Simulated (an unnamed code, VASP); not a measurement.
# Cross-check of Si54HC53 (H_C) between VASP and the unnamed code

Aim: how closely do two programs agree when they are given the same cell, functional and k mesh? The cell is taken from a series of runs on this material, whose earlier steps may have relaxed, scaled, displaced or heated it; both programs get it as it stands.

Program: the unnamed code. Level of theory: plane waves, with VASP 6.6.1 beside it; r2SCAN. Results are calculated unless marked as measured.

## Step 1: Set-up

The cell holds 108 atoms: 54 Si, 53 C and 1 H. Its edges and angles: a = 9.236 Å, b = 9.236 Å, c = 15.108 Å, α = 90.0°, β = 90.0°, γ = 120.0°. It derives from SiC (SiC (P6_3mc)). Nearest the centre at fractional (0.556, 0.444, 0.542): H108 at 0.98 Å, Si53 at 1.75 Å, Si27 at 1.79 Å, Si47 at 1.87 Å, Si29 at 1.96 Å, C75 at 3.05 Å, C103 at 3.07 Å, C88 at 3.08 Å. The cell carries charge −1.

## Step 2: unnamed code: single point, r2SCAN

The unnamed code runs on its PAW soft_1 files.

With cell and atoms fixed, the geometry can't cause a difference; cores, projectors, grids and the points listed under the comparison can.

input.yaml reads:

```yaml
crystal:
  checkpoint: "../qm1_M2.relax.run"
  host: checkpoint
total_charge: -1
basis:
  ecutwfc: 500
  xc_grid: 2
hamiltonian:
  xc: r2scan
  pseudopotentials: { kind: paw, paw: { folder: soft_1 } }
kpoints:
  mp_grid: { grid: [2, 2, 2], shift: [0.5, 0.5, 0.5] }
magnetization:
  spin_polarized: true
  initial_magnetization: 2
  spin_locking: { lock_magnetization: hard }
scf:
  occupations: { method: fermi_dirac, width: 0.01 }
  max_iter: 100
output:
  forces: true
  eigenvalues: true
  charged_corrections:
    epsilon: [7.09, 7.09, 7.35]
    static_epsilon: [10.43, 10.43, 10.95]
    defect_position: [0.555556, 0.444444, 0.541528]
  eigenstates: { localisation: true }
  populations: true
  efg: {}
  band_densities: [{ bands: [v1, v1] }, { bands: [c1, c1] }]
  write_density: true
  write_potential: true
  volumetric_format: npy
checkpoint:
  read: "../qm1_M2.relax.run"
  write: "../qm1_M2.point.run"
  compress: false
  write_wavefunctions: false
  write_every: 100000
```

Run with:

```console
$ dft run input.yaml --threads 4 --pin off --max-ram 15073MiB --backend cpu --events-out ev --progress --plain --runs-dir out
```

Numbers of over 12 decimals in the logs are rounded to 6 here.

Output:

```text
Warning: This run holds its total moment fixed (magnetization.spin_locking.lock_magnetization: hard) and mixes its density by anderson or broyden (scf.mixing.algorithm, typed or taken by auto). Slabs with a fixed moment have converged under broyden above another state at the same moment, at the default mixing steps and at smaller ones, and under scf.lower_state_search: standard, light or off a state that such a mixer [...]
crystal.checkpoint: the structure is that of <dir>, a `relax` run, at its step 19: its result, under r2scan at a charge of -1 e; 108 atoms read, 0 with a starting moment; crystal.structure_sha256 for this input is
Engine: dft, aarch64-unknown-linux-gnu
Pseudopotentials: kind: paw
Pseudopotential: Si, paw, valence charge 4, recommended cutoff 500 eV (meta_gga), soft_1/Si.paw
Pseudopotential: C, paw, valence charge 4, recommended cutoff 500 eV (meta_gga), soft_1/C.paw
Pseudopotential: H, paw, valence charge 1, recommended cutoff 500 eV (meta_gga), soft_1/H.paw
Functional definition: r2SCAN
  parameter k0 = 0.174
  parameter k1 = 0.065
  parameter a1 = 4.9479
  exchange = r2scan_x(k0 = k0, k1 = k1, a1 = a1)
  correlation = r2scan_c
Crystal: 108 atoms, lattice volume = 1116.095 Å³
Basis set: ecut = 500 eV, 28399 PW (Γ), exchange–correlation on 144×144×240 points (8 copies of the dense FFT grid, shifted against one another)
Bands: 324, of which v1, the nominal top of the filled ones, is band 215 counted from 1 (214 counted from 0)
Symmetry: 1 space group operations
Space group: P1 (ITA 1), of the structure as read, at distance tolerance 1.0e-4 Å
Magnetic group: BNS 1.1 (UNI 1), of the structure as read, at distance tolerance 1.0e-4 Å
k-points: 4 of 8 (time reversal used)
Non-local potential: Si, projectors of the file, l = 0: 2, l = 1: 2, l = 2: 1
Non-local potential: C, projectors of the file, l = 0: 2, l = 1: 2, l = 2: 1
Non-local potential: H, projectors of the file, l = 0: 2, l = 1: 1
PAW form: soft (Blöchl's): semilocal exchange-correlation on the pseudo side does not see the compensation charge
PAW frozen core: Si, regenerated for the run's functional (the file was generated under x = pbe(κ = 0.804, μ = 0.219515), c = pbe(β = 0.066725))
PAW frozen core: C, regenerated for the run's functional (the file was generated under x = pbe(κ = 0.804, μ = 0.219515), c = pbe(β = 0.066725))
PAW one-centre angular grid: Si, 302 points (default); XC on 160 Gauss nodes
PAW one-centre angular grid: C, 302 points (default); XC on 219 of its mesh's 2255 points in the sphere
PAW one-centre angular grid: H, 302 points (default); XC on 160 Gauss nodes
Initial density: read from a saved state, or passed on in memory by an earlier SCF of this step, an earlier step, the calling program or the single point that the run made first
Stability of the state it starts from, as read at its close in the collinear treatment: not read, because the mixer in use, unlike msr1, does not test its closes by its own steps (another_mixer); its run was given moments
Starting moments: Σ|m| = 2 μB on 108 of 108 sites; this step starts from the density that it was given
Initial wavefunctions: pseudopotential atomic-orbital guess — the wavefunctions supplied were not used: k-point sampling differs
Functional: x = r2scan, c = r2scan; τ floored in thin density (d = 2e-4 eV/Å³)
iter 1 solved again at ethr=1.84e-5 eV; its pass at ethr=3.10e-3 eV (dr2=7.92e-2 eV) is discarded
SCF iter   1: F=—  HF=-47879.654303 eV  |F-HF|=—  |Δ(HF+E_count)|=         —  Δρ=1.56e-3 (↑1.56e-3 ↓1.55e-3)  dr2=7.72e-2  dr2_τ=1.20e-3  dr2_m=8.84e-4  M=2.000 μB ∫|m|=2.200 μB  β_m=1.20  ethr=1.84e-5  ⟨swp⟩=10.0  Hψ=19577  notcnv=0
preconditioner: auto → Resta (q_TF=auto, 2.327 Å⁻¹)  ε∞=4.3  [insulator: Δε(μ)=0.579 eV  Ē_g=12.717 eV  σ=0.010 eV  W_gap=1.00  n_scr=244 (ndim 8)  ℏωp=23.0 eV  f_vac=0.000  D(μ)=0.00/eV (n_scr^D=0)  ε∞_Penn≈4.3]
spin=Collinear: Resta preconditioning applied to the charge; magnetization (m = ρ↑ − ρ↓) channel mixes plain (no charge-response kernel on spin).
SCF iter   2: F=—  HF=-47879.660939 eV  |F-HF|=—  |Δ(HF+E_count)|=   6.64e-3  Δρ=1.10e-3 (↑1.10e-3 ↓1.10e-3)  dr2=3.64e-2  dr2_τ=1.22e-4  dr2_m=6.85e-5  M=2.000 μB ∫|m|=2.200 μB  β_m=1.20  ethr=1.79e-5  ⟨swp⟩=4.4  Hψ=5224  notcnv=0  defer=2  κ⁻¹=1.0e0(r=1)
[...]
k-point 3 ↓: bands = [... 211 lower, 9.0352, 9.2031, 10.2262, 11.9025, 11.9568, 12.2432, 12.3946, 12.6290, ... 105 higher]
--- Löwdin populations: 108 sites ---
  site symbol       q [e]    m [muB]
     0     Si      2.9393     0.0003
     1     Si      2.9384     0.0061
     2     Si      2.9512     0.0008
     3     Si      2.9538     0.0007
     4     Si      2.9427     0.0083
     5     Si      2.9548     0.0003
     6      C      4.9887     0.0000
     7      C      4.9901     0.0007
     8      C      4.9756    -0.0001
     9      C      4.9762     0.0022
    10      C      4.9799     0.0279
    11      C      4.9772     0.0001
    12     Si      2.9399     0.0004
    13     Si      2.9378     0.0036
    14     Si      2.9489     0.0007
    15     Si      2.9534     0.0025
    16     Si      2.9509     0.0313
    17     Si      2.9545     0.0002
    18      C      4.9886     0.0001
    19      C      4.9896     0.0008
    20      C      4.9761     0.0010
    21      C      4.9772     0.0011
    22      C      4.9637     0.0427
    23      C      4.9792     0.0014
[...]
100     Si      3.4271     0.2907
   101     Si      2.9546     0.0007
   102      C      4.9898     0.0001
   103      C      4.9567     0.0528
   104      C      4.9749     0.0004
   105      C      4.9744     0.0038
   106      C      4.9650     0.0192
   107      C      4.9776     0.0002
  spilling = 0.010434 (of n_electrons = 430.000000)
--- Band densities, each state counted as filled ---
  window                                       electrons  max residual (eV)  cut levels
  bands: [v1, v1]                    1.000000 + 1.000000             2.0e-4           0
  bands: [c1, c1]                    1.000000 + 1.000000             1.9e-4           0
```

Wall time 7.8 min (4 threads of Arm Neoverse V2, shared host); peak memory 9.1 GiB.

## Step 3: VASP: single point, r2SCAN

The same cell, functional, mesh and smearing now go to VASP, with its own data sets.

Lines of VASP's logs that name or quote its potential files are left out.

INCAR reads:

```
SYSTEM = Si54HC53
PREC = Accurate
ENCUT = 580
EDIFF = 1E-06
NELM = 200
ISMEAR = -1
SIGMA = 0.01
LREAL = Auto
ALGO = Normal
METAGGA = R2SCAN
LASPH = .TRUE.
NELECT = 430
NBANDS = 290
ISPIN = 2
MAGMOM = 0 0 0 0 0 0 0 0 0 0 0.01 0 0 0 0 0 0 0 0.01 0 0 0 -0 0 0 0 0.07 0 0.03 0 0 0 -0 0 0 0 0 0 0 0 0.01 0 0 0 0 0 0.05 0 0 0 0 0 0.07 0 -0 0 -0 0 0.02 -0 0 0 0 0 0.04 0 0 0 0 -0 0 0 0.01 -0 0.03 0 0.03 -0 -0 0.01 0.02 -0 0 0 0 0 0 0.02 0 -0 0 -0 0 -0 -0 -0 0.02 0.01 0 0.04 0 0 0.04 0 0 0.01 0 0.02
LORBIT = 11
LWAVE = .FALSE.
LCHARG = .FALSE.
ISIF = 2
ISYM = 0
NUPDOWN = 2
GGA_COMPAT = .FALSE.
LMIXTAU = .TRUE.
```

POSCAR reads:

```
Si54HC53
1.0
    9.2359949282      0.0000000000      0.0000000000
   -4.6179974641      7.9986062370      0.0000000000
    0.0000000000      0.0000000000     15.1078644027
Si C H
54 53 1
Direct
    0.1129008941      0.2236317734      0.8326052205
    0.2201759225      0.1110325869      0.3327980537
    0.2243866826      0.1137853890      0.6656317688
[... 1 atom line left out ...]
    0.9963491859      0.9972021833      0.5002376914
[... 2 atom lines left out ...]
    0.2207427973      0.4454218911      0.3326199908
    0.2251129480      0.4466909053      0.6665622557
[... 1 atom line left out ...]
    0.9993747660      0.3338468911      0.4999098544
[... 5 atom lines left out ...]
    0.9997078381      0.6683259521      0.5005478155
[... 1 atom line left out ...]
    0.4466010958      0.2249536072      0.8313327755
    0.5555405982      0.1121932768      0.3335390166
    0.5564194923      0.1139271769      0.6658104516
[... 1 atom line left out ...]
    0.3331930554      0.0017707289      0.5001777665
[... 1 atom line left out ...]
    0.4465208830      0.5571749373      0.8324039471
    0.5545483768      0.4455161486      0.3342463325
    0.5625458243      0.4535603626      0.6599966677
[... 1 atom line left out ...]
    0.3247169020      0.3276624829      0.4975379285
[... 2 atom lines left out ...]
    0.5560057157      0.7778897319      0.3342427238
    0.5562258971      0.7797576019      0.6664491760
[... 1 atom line left out ...]
    0.3348465397      0.6677986936      0.5003876036
[... 5 atom lines left out ...]
    0.6660420453      0.9989782578      0.5002528414
[... 1 atom line left out ...]
    0.7798702321      0.5575191525      0.8327298527
    0.8883404823      0.4455943096      0.3332717937
    0.8904413148      0.4472860317      0.6667145521
[... 1 atom line left out ...]
    0.6676561534      0.3357156974      0.5002528200
[... 2 atom lines left out ...]
    0.8863604656      0.7774973208      0.3340900727
    0.8915865936      0.7800168485      0.6665165639
[... 1 atom line left out ...]
    0.6614012015      0.6528137634      0.5059231075
[... 3 atom lines left out ...]
    0.1127134514      0.2239524205      0.7080349945
[... 1 atom line left out ...]
    0.2164667522      0.1072624563      0.5412388781
[... 5 atom lines left out ...]
    0.2220852976      0.4451472270      0.5418426870
[... 2 atom lines left out ...]
    0.9994021128      0.6679197207      0.3748973046
[... 5 atom lines left out ...]
    0.3327199697      0.0017015619      0.3745453891
    0.4466928476      0.2258508971      0.7067364684
[... 1 atom line left out ...]
    0.5562414194      0.1105248639      0.5414895731
[... 2 atom lines left out ...]
    0.3289555997      0.3329659309      0.3724607168
    0.4464069874      0.5588751651      0.7088050499
[... 3 atom lines left out ...]
    0.3326728813      0.6676226121      0.3747868059
[... 2 atom lines left out ...]
    0.5562456642      0.7786024055      0.5423362923
[... 3 atom lines left out ...]
    0.7792116349      0.2242174976      0.7080423331
[... 4 atom lines left out ...]
    0.6668689271      0.3344171106      0.3739317100
    0.7823977623      0.5596512959      0.7094745532
[... 1 atom line left out ...]
    0.8909884291      0.4463073750      0.5420682816
[... 2 atom lines left out ...]
    0.6654469243      0.6668530123      0.3755407599
    0.7794595587      0.8906564967      0.7082266568
[... 1 atom line left out ...]
    0.8897935335      0.7789474065      0.5423748622
[... 1 atom line left out ...]
    0.4955984330      0.3387282009      0.5094919530
```

KPOINTS reads:

```
Points of the shifted mesh
8
Reciprocal
 0.2500000000  0.2500000000  0.2500000000 1
 0.2500000000  0.2500000000  0.7500000000 1
 0.2500000000  0.7500000000  0.2500000000 1
 0.2500000000  0.7500000000  0.7500000000 1
 0.7500000000  0.2500000000  0.2500000000 1
 0.7500000000  0.2500000000  0.7500000000 1
 0.7500000000  0.7500000000  0.2500000000 1
 0.7500000000  0.7500000000  0.7500000000 1
```

PAW data sets: Si, C and H (PBE family, release 64).

Run with:

```console
$ export OMP_NUM_THREADS=3
$ mpirun -np 1 vasp_std
```

Output:

```text
[banner, memory and clock lines left out]
running    1 mpi-ranks, on    1 nodes
[...]
Offloading initialized ...    1 GPUs detected
[...]
|                                                                             |
|               ----> ADVICE to this user running VASP <----                  |
|                                                                             |
|     You enforced a specific xc type in the INCAR file but a different       |
|     [... a line on the potential file left out ...]
|     I HOPE YOU KNOW WHAT YOU ARE DOING!                                     |
|                                                                             |

 LDA part: xc-table for (None), standard interpolation
 POSCAR, INCAR and KPOINTS ok, starting setup
[...]
entering main loop
       N       E                     dE             d eps       ncg     rms          rms(c)
DAV:   1     0.122657430876E+04    0.12266E+04   -0.21628E+05  9280   0.151E+03
DAV:   2    -0.101402361524E+04   -0.22406E+04   -0.21136E+04 11280   0.256E+02
DAV:   3    -0.117852618409E+04   -0.16450E+03   -0.16252E+03 11336   0.642E+01
DAV:   4    -0.118235436243E+04   -0.38282E+01   -0.38093E+01 11200   0.106E+01
DAV:   5    -0.118246252361E+04   -0.10816E+00   -0.10798E+00 11328   0.168E+00BRMIX: very serious problems
 the old and the new charge density differ
 old charge density:   429.00000 new  430.00000
    0.671E+01
DAV:   6    -0.101977335527E+04    0.16269E+03   -0.25064E+02 10680   0.218E+01    0.374E+01
DAV:   7    -0.102161117288E+04   -0.18378E+01   -0.34578E+01 11504   0.837E+00    0.165E+01
DAV:   8    -0.102209964677E+04   -0.48847E+00   -0.14607E+00 10672   0.227E+00    0.348E+00
DAV:   9    -0.102214396306E+04   -0.44316E-01   -0.14957E-01 10872   0.723E-01    0.111E+00
[...]
DAV:  17    -0.102215571407E+04   -0.22366E-05   -0.11963E-06  6064   0.228E-03    0.410E-03
DAV:  18    -0.102215571533E+04   -0.12597E-05   -0.75654E-07  6520   0.174E-03    0.199E-03
DAV:  19    -0.102215571551E+04   -0.18432E-06   -0.36549E-07  5504   0.110E-03
   1 F= -.10221557E+04 E0= -.10221557E+04  d E =-.530666E-12  mag=     1.9999
```

From OUTCAR (step 3):

```text
  FREE ENERGIE OF THE ION-ELECTRON SYSTEM (eV)
  ---------------------------------------------------
  free  energy   TOTEN  =     -1022.1557155122 eV

  energy  without entropy=    -1022.1557155122  energy(sigma->0) =    -1022.15571551

 magnetization (x)
# of ion       s       p       d       tot
------------------------------------------
    1        0.000   0.000   0.000   0.000
    2        0.000   0.002   0.000   0.002
    3        0.001   0.000   0.000   0.001
    4        0.000   0.000   0.000   0.000
    5        0.002   0.004   0.000   0.005
    6        0.000   0.000   0.000   0.000
    7        0.000   0.000   0.000   0.000
    8        0.000   0.001   0.000   0.001
    9        0.001   0.000   0.000   0.001
   10        0.000   0.001   0.000   0.001
   11        0.006   0.011   0.000   0.017
   12       -0.000   0.000   0.000   0.000
   13        0.000  -0.000   0.000   0.000
[...]
--------------------------------------------------
tot          0.230   0.652   0.000   0.882
```

The run ends at a pressure of 1.65 GPa, with forces up to 0.18 eV/Å.

## Step 4: Comparison

Known differences besides the potentials themselves: VASP starts from the moments at which the unnamed code ended; VASP keeps PBE cores, the unnamed code makes them for the functional; the cutoff is 500 eV in the unnamed code and 580 eV in VASP (PREC = Accurate, projectors in real space); site moments are counted in spheres of each program's own size. Total energies have different zeros and are not compared.

Compared:

```tsv
quantity	unnamed code	VASP	difference
total moment, fixed by the input (μB)	2.00	2.00	0.00
moment on Si47 (μB)	0.05	0.15	-0.10
moment on Si27 (μB)	0.07	0.12	-0.05
moment on Si29 (μB)	0.03	0.11	-0.08
moment on Si53 (μB)	0.07	0.11	-0.04
```

Forces on 9 of the 108 atoms, those with the largest forces and the largest differences (eV/Å; atoms numbered as in POSCAR):

```tsv
atom	unnamed code x, y, z	VASP x, y, z
Si3	0.049, -0.013, 0.089	0.046, -0.014, 0.087
Si17	0.112, -0.067, 0.000	0.112, -0.064, 0.006
Si23	0.113, -0.070, 0.003	0.115, -0.072, 0.008
Si27	-0.017, -0.015, 0.040	-0.015, -0.017, 0.054
Si29	-0.026, 0.008, -0.008	-0.025, -0.002, -0.015
Si51	0.036, -0.033, 0.102	0.037, -0.039, 0.101
Si53	-0.090, 0.069, -0.008	-0.088, 0.078, -0.011
C97	0.104, -0.050, -0.046	0.103, -0.048, -0.051
H108	0.139, -0.038, -0.132	0.131, -0.028, -0.127
```

The forces differ by 2.7 meV/Å r.m.s., which is 6.6 % of the r.m.s. force of 0.040 eV/Å (both taken over all components). The cell carries a charge of -1 e against a uniform background, so its pressure also hangs on how the neutralising background is counted, and in a defect's cell a gap may be the spacing between its levels. The two runs ended with unlike total or site moments, perhaps in different magnetic states; the other differences may follow from that, so they don't measure the programs' precision.

## Step 5: Outcome

```yaml
difference_in_moment_on_si47_single_point_r2scan: -0.10 μB
```

In words: The difference in moment on Si47 is -0.10 μB (single point, r2SCAN). The runs of the single point, r2SCAN pair ended with unlike moments, so it says little about numerical agreement. What causes the difference of the single point, r2SCAN pair stays open here. How closely two codes agree says nothing of how well the functional describes the real material.

[Lines on the potential files, build, host, timing and source positions are cut from VASP's logs without a mark.]

[Logs are printed without paths, hosts, clocks, repeated set-up lines and the standing remarks that a program may print on its own settings, such as how far it seeks lower states.]

[Hosts, paths, dates, database ids (printed as entryN), source tags and the programs' standing remarks are cut or masked in the printed files.]

[VASP runs that did not converge can be left out without a line of their own.]
